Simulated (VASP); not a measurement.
# LiSi16C16 (a cell with a defect) in VASP: notebook

LiSi16C16 (a cell with a defect) is run at these levels: PBE; tasks: single point.

Program: VASP 6.6.1. These are calculated values, not measurements. Logs are shortened: lines on timing, memory, paths and dates and some standing lists are left out, and cuts for length are marked.

### Step 1. The cell of the first run

The cell holds a defect, 33 atoms: a = 7.586 Å, b = 7.586 Å, c = 7.586 Å, α = 109.47°, β = 109.47°, γ = 109.47°.

### Step 2. Single point, PBE

INCAR reads:

```
ALGO = Normal
EDIFF = 1E-6
ENCUT = 650
GGA = PE
GGA_COMPAT = F
ISIF = 2
ISMEAR = 0
LASPH = T
LCHARG = F
LREAL = Auto
LWAVE = F
NBANDS = 88
NELECT = 130.0
NELM = 120
PREC = Accurate
SIGMA = 0.01
```

KPOINTS reads:

```
Automatic mesh
0
Gamma
  1 1 1
  0.25 0.25 0.25
```

POSCAR reads:

```
LiSi16C16
1.0
   -4.3797050000      4.3797050000     -4.3797050000
    4.3797050000      4.3797050000      4.3797050000
    4.3797050000     -4.3797050000     -4.3797050000
Si C Li
16 16 1
Direct
   -0.0002060740      0.0014425431      0.7490614505
   -0.0001967434      0.2485939225      0.5018990780
   -0.0002349151      0.4999169048      0.2692535395
   -0.0001945374      0.7688611033      0.0003778054
    0.2469095212     -0.0015934217      0.4988935030
    0.2511510902      0.2527940880      0.2517709951
    0.2687325682      0.4999438277      0.0003936242
    0.2511522505      0.7512781421      0.7532160072
    0.4982964496     -0.0015679883      0.2475367041
    0.5012668774      0.2485725773      0.0003876833
    0.5012991505      0.4999302173      0.7490474980
    0.4982884655      0.7470696269      0.4988862685
    0.7484377871      0.0014375545      0.0003704391
    0.7308196126      0.2310005934      0.7314558189
    0.7484673442      0.4999449596      0.5018948858
    0.7526668549      0.7513054612      0.2517597070
   -0.0001933944      0.0085236511      0.0004185559
   -0.0002306580      0.2522093313      0.7526634182
   -0.0001890633      0.4999229385      0.5089218482
   -0.0002171785      0.7476651574      0.2480959105
    0.2497876547     -0.0000728807      0.7503901205
    0.2498164346      0.2499359892      0.5004371984
    0.2475267097      0.4999377389      0.2481079860
    0.2475412289      0.7476559633      0.0003720036
    0.4911969966     -0.0086572228      0.4918068413
    0.4997955336      0.2499433964      0.2504146573
    0.5083797287      0.4999404104      0.0004120187
    0.4998112186      0.7499307286      0.7503923603
    0.7498021121     -0.0000518218      0.2503647291
    0.7520494160      0.2522145712      0.0003745887
    0.7520733469      0.4999501408      0.7526454093
    0.7498078276      0.7499505670      0.5004054186
   -0.0002251719      0.4998935891      0.0003080433
```

Potentials or basis: VASP PAW PBE potentials, release 64 (Si, C, Li_sv).

Launch:

```bash
cat potpaw_PBE.64/Si/POTCAR potpaw_PBE.64/C/POTCAR potpaw_PBE.64/Li_sv/POTCAR > POTCAR
mpirun -np 1 vasp_std > vasp.out
```

OUTCAR:

```text
EDIFF = 1E-6
   ENCUT = 650
   GGA = PE
   ISIF = 2
   ISMEAR = 0
   LASPH = T
   LREAL = Auto
   NELECT = 130.0
   NELM = 120
   PREC = Accurate

 ion  position               nearest neighbor table
   1  1.000  0.001  0.749-  17 1.89  18 1.89  32 1.90  21 1.90   4 3.00   2 3.06   5 3.08  16 3.08
                             7 3.09  14 3.09  10 3.11  15 3.11  12 3.11   8 3.11  13 3.11   6 3.11
   2  1.000  0.249  0.502-  19 1.89  18 1.89  22 1.90  29 1.90   3 3.00   1 3.06  16 3.08   5 3.08
                             7 3.09  14 3.09   6 3.11  11 3.11   9 3.11  13 3.11   8 3.11  15 3.11
   3  1.000  0.500  0.269-  19 1.82  30 1.94  20 1.94  23 1.94  33 2.04  15 3.00   8 3.00   2 3.00
                            13 3.09  16 3.09   5 3.09  10 3.09   6 3.09  12 3.09
   4  1.000  0.769  0.000-  17 1.82  20 1.94  31 1.94  24 1.94  33 2.04   1 3.00   6 3.00  13 3.00
                            15 3.09   9 3.09  11 3.09   8 3.09   5 3.09  16 3.09
   5  0.247  0.998  0.499-  25 1.89  20 1.89  21 1.90  22 1.90  14 3.00  16 3.06   1 3.08   2 3.08
                             3 3.09   4 3.09   8 3.11  10 3.11   6 3.11  11 3.11  12 3.11   9 3.11
   6  0.251  0.253  0.252-  17 1.89  23 1.89  26 1.90  22 1.90   4 3.00  12 3.06  11 3.08  15 3.08
                             3 3.09   7 3.09   2 3.11  10 3.11   9 3.11   5 3.11   1 3.11  13 3.11
   7  0.269  0.500  0.000-  27 1.82  24 1.94  23 1.94  18 1.94  33 2.04  10 3.00  11 3.00  16 3.00
                             9 3.09  12 3.09   2 3.09   1 3.09   8 3.09   6 3.09
   8  0.251  0.751  0.753-  19 1.89  24 1.89  21 1.90  28 1.90   3 3.00   9 3.06  13 3.08  10 3.08
                             4 3.09   7 3.09   5 3.11  12 3.11  11 3.11   1 3.11   2 3.11  15 3.11
   9  0.498  0.998  0.248-  25 1.89  24 1.89  26 1.90  29 1.90  14 3.00   8 3.06  10 3.08  13 3.08
[... 17 lines left out ...]
  19  1.000  0.500  0.509-   3 1.82   2 1.89   8 1.89  15 1.89
  20  1.000  0.748  0.248-  16 1.89   5 1.89   4 1.94   3 1.94  33 2.17
  21  0.250  1.000  0.750-   5 1.90  10 1.90   8 1.90   1 1.90
  22  0.250  0.250  0.500-  11 1.90   5 1.90   2 1.90   6 1.90
  23  0.248  0.500  0.248-  12 1.89   6 1.89   7 1.94   3 1.94  33 2.17
  24  0.248  0.748  0.000-   9 1.89   8 1.89   7 1.94   4 1.94  33 2.17
  25  0.491  0.991  0.492-  14 1.82  12 1.89   9 1.89   5 1.89
  26  0.500  0.250  0.250-   6 1.90  15 1.90   9 1.90  10 1.90
  27  0.508  0.500  0.000-   7 1.82  10 1.89  16 1.89  11 1.89
  28  0.500  0.750  0.750-  13 1.90  12 1.90  11 1.90   8 1.90
  29  0.750  1.000  0.250-  13 1.90   9 1.90   2 1.90  16 1.90
  30  0.752  0.252  0.000-  13 1.89  10 1.89   3 1.94  14 1.94  33 2.17
  31  0.752  0.500  0.753-  15 1.89  11 1.89   4 1.94  14 1.94  33 2.17
  32  0.750  0.750  0.500-   1 1.90  16 1.90  12 1.90  15 1.90
  33  1.000  0.500  0.000-  14 2.04   7 2.04   4 2.04   3 2.04  18 2.17  31 2.17  24 2.17  30 2.17
                            23 2.17  20 2.17

  LATTYP: Found a body centered cubic cell.
 ALAT       =     8.7594100000

  Lattice vectors:

 A1 = (  -4.3797050000,   4.3797050000,  -4.3797050000)
 A2 = (   4.3797050000,   4.3797050000,   4.3797050000)
 A3 = (   4.3797050000,  -4.3797050000,  -4.3797050000)

Analysis of symmetry for initial positions (statically):
=====================================================================
 Subroutine PRICEL returns:
 Original cell was already a primitive cell.

 Routine SETGRP: Setting up the symmetry group for a
 body centered cubic supercell.

 Subroutine GETGRP returns: Found  1 space group operations
 (whereof  1 operations were pure point group operations)
 out of a pool of 48 trial point group operations.

The static configuration has the point symmetry C_1 .

Analysis of symmetry for dynamics (positions and initial velocities):
=====================================================================
 Subroutine PRICEL returns:
 Original cell was already a primitive cell.

 Routine SETGRP: Setting up the symmetry group for a
 body centered cubic supercell.

 Subroutine GETGRP returns: Found  1 space group operations
 (whereof  1 operations were pure point group operations)
 out of a pool of 48 trial point group operations.

The dynamic configuration has the point symmetry C_1 .

 Subroutine INISYM returns: Found  1 space group operations
 (whereof  1 operations are pure point group operations),
 and found     1 'primitive' translations

----------------------------------------------------------------------------------------

                                     Primitive cell

  volume of cell :     336.0428

  direct lattice vectors                    reciprocal lattice vectors
    -4.379705000  4.379705000 -4.379705000     0.000000000  0.114162940 -0.114162940
     4.379705000  4.379705000  4.379705000     0.114162940  0.114162940  0.000000000
     4.379705000 -4.379705000 -4.379705000     0.114162940  0.000000000 -0.114162940

  length of vectors
     7.585871582  7.585871582  7.585871582     0.161450778  0.161450778  0.161450778

  position of ions in fractional coordinates (direct lattice)
     0.999793926  0.001442543  0.749061451
     0.999803257  0.248593922  0.501899078
[... 81 lines left out ...]
     0.114162940  0.000000000 -0.114162940     0.000000000  0.000000000  1.000000000

  Length of vectors
     0.161450778  0.161450778  0.161450778

  Shift w.r.t. Gamma in fractional coordinates (k-lattice)
     0.250000000  0.250000000  0.250000000

 Subroutine IBZKPT returns following result:
 ===========================================

 Found      1 irreducible k-points:

 Following reciprocal coordinates:
            Coordinates               Weight
  0.250000  0.250000  0.250000      2.000000
   k-points           NKPTS =      1   k-points in BZ     NKDIM =      1   number of bands    NBANDS=     88
   number of dos      NEDOS =    301   number of ions     NIONS =     33
   total plane-waves  NPLWV = 262144
   dimension x,y,z NGX =    64 NGY =   64 NGZ =   64
   dimension x,y,z NGXF=   128 NGYF=  128 NGZF=  128
   ions per type =              16  16   1
   NGX,Y,Z   is equivalent  to a cutoff of  14.03, 14.03, 14.03 a.u.
   NGXF,Y,Z  is equivalent  to a cutoff of  28.05, 28.05, 28.05 a.u.
 SYSTEM =  unknown system
   PREC   = accura    normal or accurate (medium, high low for compatibility)
   ISTART =      0    job   : 0-new  1-cont  2-samecut
   ICHARG =      2    charge: 1-file 2-atom 10-const
   ISPIN  =      1    spin polarized calculation?
   LNONCOLLINEAR =      F non collinear calculations
   LSORBIT =      F    spin-orbit coupling
   LASPH  =      T    aspherical Exc in radial PAW
   ENCUT  =  650.0 eV  47.77 Ry    6.91 a.u.  15.77 15.77 15.77*2*pi/ulx,y,z
   NELM   =    120;   NELMIN=  2; NELMDL= -5     # of ELM steps
   EDIFF  = 0.1E-05   stopping-criterion for ELM
   LREAL  =      T    real-space projection
   EDIFFG = 0.1E-04   stopping-criterion for IOM
   NSW    =      0    number of steps for IOM
   IBRION =     -1    ionic relax: 0-MD 1-quasi-New 2-CG
   NFREE  =      0    steps in history (QN), initial steepest desc. (CG)
   ISIF   =      2    stress and relaxation
   ISYM   =      2    0-nonsym 1-usesym 2-fastsym
   POTIM  = 0.5000    time-step for ionic-motion
   TEBEG  =    0.0;   TEEND  =   0.0 temperature during run
   PSTRESS=    0.0 pullay stress
   NELECT =     130.0000    total number of electrons
   NUPDOWN=      -1.0000    fix difference up-down
   EMIN   =  10.00;   EMAX   =-10.00  energy-range for DOS
   EFERMI =   0.00;   METHOD = LEGACY
   ISMEAR =     0;   SIGMA  =   0.01  broadening in eV -4-tet -1-fermi 0-gaus
   EFERMI_NEDOS =   21; number of points for ismear=-14 and -15
   IALGO  =     38    algorithm
   IMIX   =      4    mixing-type and parameters
     AMIX     =   0.40;   BMIX     =  1.00
     AMIX_MAG =   1.60;   BMIX_MAG =  1.00
  volume/ion in A,a.u.               =      10.18        68.72
  Fermi-wavevector in a.u.,A,eV,Ry     =   1.192864  2.254187 19.360078  1.422926
  Thomas-Fermi vector in A             =   2.328892
   LORBIT       =      0    0 simple, 1 ext, 2 COOP (PROOUT), +10 PAW based schemes
   GGA     = PE    functional components
   LHFCALC =     F    Hartree Fock is set to
   AEXX    =    0.0000 exact exchange contribution
   IVDW    =     0    specifies the selected vdW correction
   LEPSILON=     F    determine dielectric tensor
   LRPA    =     F    only Hartree local field effects (RPA)
 non-spin polarized calculation
 Gauss-broadening in eV      SIGMA  =   0.01
  energy-cutoff  :      650.00
  volume of cell :      336.04
 maximum number of plane-waves:     12644
 NGX is ok and might be reduce to    64
   NGX = 31   NGY = 31   NGZ = 31

 number of electron     129.9999998 magnetization

 Free energy of the ion-electron system (eV)
  ---------------------------------------------------
  ext. energy  EPLUGINS =         0.00000000
  ---------------------------------------------------
  free energy    TOTEN  =      -247.79429039 eV

  energy without entropy =     -247.79429039  energy(sigma->0) =     -247.79429039

 E-fermi :   7.6601     XC(G=0): -11.3168

 val. band max:        7.5562407018   @ k =   0.2500   0.2500   0.2500
 cond. band min:      11.5434421539   @ k =   0.2500   0.2500   0.2500
 fundamental gap:      3.9872014521
 Fermi energy:         7.6601191167

 k-point     1 :       0.2500    0.2500    0.2500
  band No.  band energies     occupation
      1     -37.7098      2.00000
      2      -6.0142      2.00000
      3      -6.0140      2.00000
      4      -6.0137      2.00000
      5      -5.9486      2.00000
      6      -3.4383      2.00000
[... 69 lines left out ...]
     76      11.7948      0.00000
     77      12.8211      0.00000
 [bands above 77 left out]

------------------------ aborting loop because EDIFF is reached ----------------------------------------

  FORCE on cell =-STRESS in cart. coord.  units (eV):
  Direction    XX          YY          ZZ          XY          YZ          ZX
  --------------------------------------------------------------------------------------
  -------------------------------------------------------------------------------------
  Total       -3.9783066     -3.9773741     -3.9834871     -0.0015645     -0.0023668     -0.0049774
  in kB      -18.9676820    -18.9632362    -18.9923815     -0.0074590     -0.0112846     -0.0237309
  external PRESSURE =     -18.9744332 kB  Pullay stress =       0.0000000 kB

 VOLUME and BASIS-vectors are now :
 -----------------------------------------------------------------------------
  energy-cutoff  :      650.00
  volume of cell :      336.04
      direct lattice vectors                 reciprocal lattice vectors
    -4.379705000  4.379705000 -4.379705000     0.000000000  0.114162940 -0.114162940
     4.379705000  4.379705000  4.379705000     0.114162940  0.114162940  0.000000000
     4.379705000 -4.379705000 -4.379705000     0.114162940  0.000000000 -0.114162940

 POSITION                                       TOTAL-FORCE (eV/Angst)
 -----------------------------------------------------------------------------------
     -1.09182      1.10445     -7.65315         0.000801     -0.001335     -0.002764
     -1.09191      3.26944     -5.48825         0.000800      0.001386      0.002729
     -1.00994      5.38891     -3.36844         0.017622     -0.015315     -0.018913
     -1.00981      7.74458     -1.01312         0.015298      0.012440      0.012753
      5.47634      3.26911      1.10633        -0.002854      0.007710     -0.001869
      1.10988      1.10445     -1.09549        -0.004029     -0.001838      0.001198
[... 25 lines left out ...]
      2.19225      4.37687     -2.19100        -0.000447     -0.000768     -0.000248
     -2.18798      6.56676     -2.19068        -0.001157      0.002706      0.000658
 -----------------------------------------------------------------------------------
    total drift:                                0.007662     -0.009107     -0.002572

  FREE ENERGIE OF THE ION-ELECTRON SYSTEM (eV)
  ---------------------------------------------------
  free  energy   TOTEN  =      -247.7942903945 eV

  energy  without entropy=     -247.7942903945  energy(sigma->0) =     -247.79429039
```

It took 1.8 min on 1 thread of Intel Xeon 8481C, shared host; peak memory 0.55 GiB.

What came out:

- Free energy: -247.7943 eV
- Largest force: 0.030 eV/Å

Forces on the atoms (eV/Å):
```
Si   0.001 -0.001 -0.003
Si   0.001  0.001  0.003
Si   0.018 -0.015 -0.019
Si   0.015  0.012  0.013
Si  -0.003  0.008 -0.002
Si  -0.004 -0.002  0.001
Si  -0.013  0.012 -0.014
Si  -0.002 -0.003  0.002
Si   0.003  0.001 -0.004
Si   0.002  0.004  0.002
Si   0.005 -0.002 -0.002
Si   0.002  0.006  0.002
Si  -0.003  0.002 -0.003
Si  -0.015 -0.012  0.014
Si  -0.004  0.003  0.000
Si  -0.003 -0.003  0.007
C   -0.003 -0.001  0.000
C   -0.016  0.001 -0.001
C    0.002  0.001  0.002
C    0.013 -0.001 -0.002
C    0.001 -0.002  0.000
C   -0.001  0.000  0.003
C    0.000 -0.002 -0.015
C    0.002  0.014  0.002
C    0.001  0.001 -0.001
C   -0.001  0.000  0.001
C    0.000  0.000  0.002
C    0.001 -0.001  0.002
C    0.003 -0.003 -0.003
C   -0.001 -0.016  0.000
C    0.000 -0.002  0.013
C    0.000 -0.001  0.000
Li  -0.001  0.003  0.001
```

Caveat: the k points lie up to 1.01 Å⁻¹ apart, too coarse for converged energies, forces and pressures; the cell carries a net charge on a neutralising background, which shifts energy and pressure; the cell is charged against a uniform background, so pressure and absolute levels hang on convention.

### Step 3. Single point, PBE

INCAR reads:

```
SYSTEM = LiSi16C16
ALGO = Normal ; EDIFF = 1E-6
ENCUT = 650 ; GGA = PE
GGA_COMPAT = .FALSE. ; ISIF = 2
ISMEAR = -1 ; LASPH = .TRUE.
LCHARG = .FALSE. ; LREAL = Auto
LWAVE = .FALSE. ; NBANDS = 88
NELECT = 130.0 ; NELM = 120
PREC = Accurate ; SIGMA = 0.01
```

KPOINTS is that of step 2.

Edit POSCAR of step 2 so:

```diff
@@ -2,5 +2,5 @@
 1.0
-   -4.3797050000      4.3797050000     -4.3797050000
-    4.3797050000      4.3797050000      4.3797050000
-    4.3797050000     -4.3797050000     -4.3797050000
+   -4.3797049987      4.3797049987     -4.3797049987
+    4.3797049987      4.3797049987      4.3797049987
+    4.3797049987     -4.3797049987     -4.3797049987
 Si C Li
```

Potentials or basis: VASP PAW PBE potentials, release 64 (Si, C, Li_sv).

Launch:

```bash
cat potpaw_PBE.64/Si/POTCAR potpaw_PBE.64/C/POTCAR potpaw_PBE.64/Li_sv/POTCAR > POTCAR
mpirun -np 1 vasp_std > vasp.out
```

It took 2.4 min on 1 thread of AMD EPYC (Zen 3), shared host; peak memory 0.52 GiB.

The run converged. Its results:

- Free energy: -247.7943 eV
- Largest force: 0.030 eV/Å

Forces in eV/Å, atoms in the order of the input:
```
Si   0.001 -0.001 -0.003
Si   0.001  0.001  0.003
Si   0.018 -0.015 -0.019
Si   0.015  0.012  0.013
Si  -0.003  0.008 -0.002
Si  -0.004 -0.002  0.001
Si  -0.013  0.012 -0.014
Si  -0.002 -0.003  0.002
Si   0.003  0.001 -0.004
Si   0.002  0.004  0.002
Si   0.005 -0.002 -0.002
Si   0.002  0.006  0.002
Si  -0.003  0.002 -0.003
Si  -0.015 -0.012  0.014
Si  -0.004  0.003  0.000
Si  -0.003 -0.003  0.007
C   -0.003 -0.001  0.000
C   -0.016  0.001 -0.001
C    0.002  0.001  0.002
C    0.013 -0.001 -0.002
C    0.001 -0.002  0.000
C   -0.001  0.000  0.003
C    0.000 -0.002 -0.015
C    0.002  0.014  0.002
C    0.001  0.001 -0.001
C   -0.001  0.000  0.001
C    0.000  0.000  0.002
C    0.001 -0.001  0.002
C    0.003 -0.003 -0.003
C   -0.001 -0.016  0.000
C    0.000 -0.002  0.013
C    0.000 -0.001  0.000
Li  -0.001  0.003  0.001
```

Levels at points of the mesh, in eV from the Fermi level:
```tsv
k point	band 61	band 62	band 63	band 64	band 65	band 66	band 67	band 68	band 69	band 70
(0.25, 0.25, 0.25)	-0.27	-0.27	-0.27	-0.25	-0.25	3.74	3.74	3.74	3.83	3.83
```

Caveat: the k points lie up to 1.01 Å⁻¹ apart, too coarse for converged energies, forces and pressures; the cell carries a net charge on a neutralising background, which shifts energy and pressure; the cell is charged against a uniform background, so pressure and absolute levels hang on convention.

(Part 1 of 2 ends here.)
